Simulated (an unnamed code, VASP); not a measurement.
**CuSe2O5: VASP beside the unnamed code**

Wanted: the spread between two codes on one cell, functional and k mesh. The cell is taken from a series of runs on this material, whose earlier steps may have relaxed, scaled, displaced or heated it; both programs get it as it stands.

Calculated with the unnamed code; plane waves, with VASP 6.6.1 beside it; PBEsol, DFT+U.

**1. Starting point**

Symmetry: C2/c, No. 15, monoclinic system. The conventional cell has a = 12.387 Å, b = 4.870 Å, c = 7.992 Å, α = 90.00°, β = 111.95°, γ = 90.00°. Cu has 4 O at 1.94 to 1.95 Å nearest. Se has 3 O at 1.66 to 1.84 Å nearest. Nearest to O lie 2 Se at 1.84 Å. Nearest to O lie 1 Se at 1.66 Å and 1 Cu at 1.94 Å. O has 1 Se at 1.67 Å and 1 Cu at 1.95 Å nearest. Farther neighbours and most contacts between anions are not listed.

**2. The unnamed code: single point, PBEsol, DFT+U**

The unnamed code runs on its default PAW (the set named soft_2) files.

With cell and atoms fixed, the geometry can't cause a difference; cores, projectors, grids and the points listed under the comparison can.

File input.yaml:

```yaml
crystal:
  lattice:
    - [6.19345, -2.43495, 0.0]
    - [6.19345, 2.43495, 0.0]
    - [-2.9876642322, 0.0, 7.4122284993]
  atoms:
    - { symbol: Cu, position: [0.5, 0.5, 0.5], spin: 0.6 }
    - { symbol: Cu, position: [0.5, 0.5, 0.0], spin: -0.6 }
    - { symbol: Se, position: [0.0754, 0.2044, 0.82983] }
    - { symbol: Se, position: [0.7956, 0.9246, 0.67017] }
    - { symbol: Se, position: [0.9246, 0.7956, 0.17017] }
    - { symbol: Se, position: [0.2044, 0.0754, 0.32983] }
    - { symbol: O, position: [0.118, 0.882, 0.75] }
    - { symbol: O, position: [0.882, 0.118, 0.25] }
    - { symbol: O, position: [0.8503, 0.4009, 0.6593] }
    - { symbol: O, position: [0.5991, 0.1497, 0.8407] }
    - { symbol: O, position: [0.1497, 0.5991, 0.3407] }
    - { symbol: O, position: [0.4009, 0.8503, 0.1593] }
    - { symbol: O, position: [0.8537, 0.3987, 0.9874] }
    - { symbol: O, position: [0.6013, 0.1463, 0.5126] }
    - { symbol: O, position: [0.1463, 0.6013, 0.0126] }
    - { symbol: O, position: [0.3987, 0.8537, 0.4874] }
magnetization:
  spin_polarized: true
kpoints:
  mp_grid: { grid: [8, 8, 4] }
  band_path:
    path:
      - [0.0, 0.0, 0.0]
      - [0.5, 0.0, 0.0]
      - [0.5, 0.5, 0.0]
      - [0.0, 0.0, 0.0]
      - [0.0, 0.0, 0.5]
      - [0.5, 0.5, 0.5]
      - [0.0, 0.5, 0.0]
    npoints: 11
hamiltonian:
  xc: pbesol
  hubbard:
    sites: [{ species: Cu, l: d, u_eff: 6.0, starting_ns: occupation_matrices }]
    projectors: ortho-atomic
scf:
  occupations: { method: fermi_dirac, width: 0.05 }
  lower_state_search: "off"
output:
  write_bands: true
  eigenstates:
    nscf_kmesh: { grid: [8, 8, 6] }
    top_band: c162
    exchange_couplings: { magnetic: [{ species: Cu }] }
checkpoint:
  read: ground.run
```

Started as:

```console
$ dft run input.yaml --threads 32 --pin off --max-ram 92160MiB --backend cuda --events-out ev --progress --plain --runs-dir out --max-vram 78GiB
```

Numbers of over 12 decimals in the logs are rounded to 6 here.

The program printed:

```text
Warning: crystal.symmetry: narrowed to the stabiliser of the occupation matrices — unitary ops 2 → 2, anti-unitary 2 → 0; lowered by the specified shells (site 0, l: d), (site 1, l: d); largest admitted image defect 4.4e-16, smallest excluded 9.1e-6 — at a rounding scale rather than a splitting's, so precision (not physics) most likely lowered the group: (i) a fixed point transcribed at too few decimals — re-emit the block at full precision (to 7 decimals or more, rounded to nearest) from a symmetrised source (a converged report's `n_mat` / `n_mat_spinor`) (of a frozen-density pass: in the run whose state it reads); [rest of the remark cut]
Warning: checkpoint.read: this deck types DFT+U occupations (hamiltonian.hubbard.sites[].starting_ns) that are not shown to be those of the saved run. The run lays them and its moments on the saved charge alone, without the saved matrices and orbitals. Where it can, it adopts starting moments for atoms that the deck gives none. It can end on another state than the saved one. A deck that types no starting_ns takes the saved state as far as its other differences allow
hamiltonian.hubbard.sites[].starting_ns: atoms 0, 1 take their starting occupation matrices from occupation_matrices, whose run converged (SHA-256 )
Engine: dft, aarch64-unknown-linux-gnu
Pseudopotentials: kind: paw
Pseudopotential: Cu, paw, valence charge 19, recommended cutoff 420 eV (normal), Cu.paw
Pseudopotential: Se, paw, valence charge 16, recommended cutoff 420 eV (normal), Se.paw
Pseudopotential: O, paw, valence charge 6, recommended cutoff 420 eV (normal), O.paw
Functional definition: PBEsol
  exchange = pbesol_x
  correlation = pbesol_c
concurrent solve slots: 30 of 32 are kept, ahead of what memory takes: no pass of the eigensolver takes more rounds on 30
[...]
Crystal: 16 atoms, lattice volume = 223.564 Å³
Basis set: ecut = 420 eV, 4361 PW (Γ)
Bands: 98, of which v1, the nominal top of the filled ones, is band 81 counted from 1 (80 counted from 0)
Symmetry: 2 space group operations
Space group: P-1 (ITA 2), of the structure as read, at distance tolerance 6.1e-5 Å
Magnetic group: BNS 15.89 (UNI 96), of the structure as read, at distance tolerance 6.1e-5 Å
k-points: 132 of 256
Non-local potential: Cu, projectors of the file, l = 0: 3, l = 1: 2, l = 2: 3, l = 3: 1
Non-local potential: Se, projectors of the file, l = 0: 2, l = 1: 2, l = 2: 3, l = 3: 1
Non-local potential: O, projectors of the file, l = 0: 2, l = 1: 2, l = 2: 1
PAW form: soft (Blöchl's): semilocal exchange-correlation on the pseudo side does not see the compensation charge
PAW frozen core: Cu, regenerated for the run's functional, and the local potential with it (the file was generated under x = pbe(κ = 0.804, μ = 0.219515), c = pbe(β = 0.066725))
PAW frozen core: Se, regenerated for the run's functional, and the local potential with it (the file was generated under x = pbe(κ = 0.804, μ = 0.219515), c = pbe(β = 0.066725))
PAW frozen core: O, regenerated for the run's functional, and the local potential with it (the file was generated under x = pbe(κ = 0.804, μ = 0.219515), c = pbe(β = 0.066725))
PAW one-centre angular grid: Cu, 590 points (default); XC on 64 Gauss nodes
PAW one-centre angular grid: Se, 590 points (default); XC on 64 Gauss nodes
[...]
SCF 1 converged in 16 iterations: F = -40466.975867 eV  dr2 = 7.29e-9
[...]
SCF converged after 16 iterations
[...]
E_core_change = 4.799085  (= ΣΔE_core)
  E_smearing   = -0.000000  (= −TS)
  E_closure    = 0.000000  (closes the sum)
  Σ components = -40466.975867   (vs F -40466.975867, Δ=0.00e0)
--- Specified on-site occupations, and those of the state reported ---
  electrons in the specified blocks: 18.7426 specified, 18.7426 found
  site 1 (l=d) ↑: largest change of an orbital's occupation 0.0000; electrons 4.4076 specified, 4.4076 found; spectral distance 0.0000
  site 0 (l=d) ↓: largest change of an orbital's occupation 0.0000; electrons 4.4076 specified, 4.4076 found; spectral distance 0.0000
  site 0 (l=d) ↑: largest change of an orbital's occupation 0.0000; electrons 4.9637 specified, 4.9637 found; spectral distance 0.0000
  site 1 (l=d) ↓: largest change of an orbital's occupation 0.0000; electrons 4.9637 specified, 4.9637 found; spectral distance 0.0000
--- Band table (eV; the first three rows and the last of 264) ---
  k-point 0 ↑: bands = ["-105.6276", "-104.8241", "-63.5390", "-63.5207", "-62.5228", "-62.5152", "-62.3622", "-62.0514", "-43.4812", "-43.4811", "-43.4780", "-43.4779", "-43.4679", "-43.4676", "-43.4675", "-43.4671", "-43.3440", "-43.3439", "-43.3417", "-43.3416", "-43.3175", "-43.3174", "-43.3170", "-43.3170", "-43.2570", "-43.2567", "-43.2564", "-43.2563", "-15.3468", "-14.9726", "-14.1996", "-14.1877", "-12.5369" [...]
  k-point 1 ↑: bands = ["-105.6276", "-104.8241", "-63.5390", "-63.5207", "-62.5228", "-62.5152", "-62.3622", "-62.0514", "-43.4812", "-43.4811", "-43.4780", "-43.4779", "-43.4679", "-43.4677", "-43.4673", "-43.4671", "-43.3440", "-43.3439", "-43.3417", "-43.3416", "-43.3174", "-43.3174", "-43.3170", "-43.3170", "-43.2569", "-43.2568", "-43.2563", "-43.2563", "-15.3002", "-15.0381", "-14.1995", "-14.1815", "-12.5316" [...]
  k-point 2 ↑: bands = ["-105.6276", "-104.8241", "-63.5390", "-63.5207", "-62.5228", "-62.5152", "-62.3622", "-62.0514", "-43.4811", "-43.4811", "-43.4780", "-43.4780", "-43.4678", "-43.4678", "-43.4672", "-43.4672", "-43.3440", "-43.3440", "-43.3417", "-43.3416", "-43.3174", "-43.3174", "-43.3170", "-43.3170", "-43.2569", "-43.2569", "-43.2563", "-43.2563", "-15.1822", "-15.1741", "-14.1995", "-14.1760", "-12.5248" [...]
  k-point 131 ↓: bands = ["-105.6276", "-104.8242", "-63.5389", "-63.5207", "-62.5229", "-62.5153", "-62.3622", "-62.0514", "-43.4812", "-43.4811", "-43.4780", "-43.4780", "-43.4678", "-43.4678", "-43.4672", "-43.4672", "-43.3440", "-43.3440", "-43.3416", "-43.3416", "-43.3174", "-43.3174", "-43.3170", "-43.3170", "-43.2569", "-43.2569", "-43.2563", "-43.2563", "-15.1389", "-15.1342", "-14.2580", "-14.2478", "-12.469 [...]
Occupation matrices written to <dir>
```

The job ended after 2.3 min (1 × NVIDIA GB200 (shared by up to 2 runs) with 32 threads of Arm Neoverse V2, shared host; peak memory 13 GiB).

[end of part 1 of 2]

[Lines on the potential files, build, host, timing and source positions are cut from VASP's logs without a mark.]

[Logs are printed without paths, hosts, clocks, repeated set-up lines and the standing remarks that a program may print on its own settings, such as how far it seeks lower states.]

[Hosts, paths, dates, database ids (printed as entryN), source tags and the programs' standing remarks are cut or masked in the printed files.]

[VASP runs that did not converge can be left out without a line of their own.]
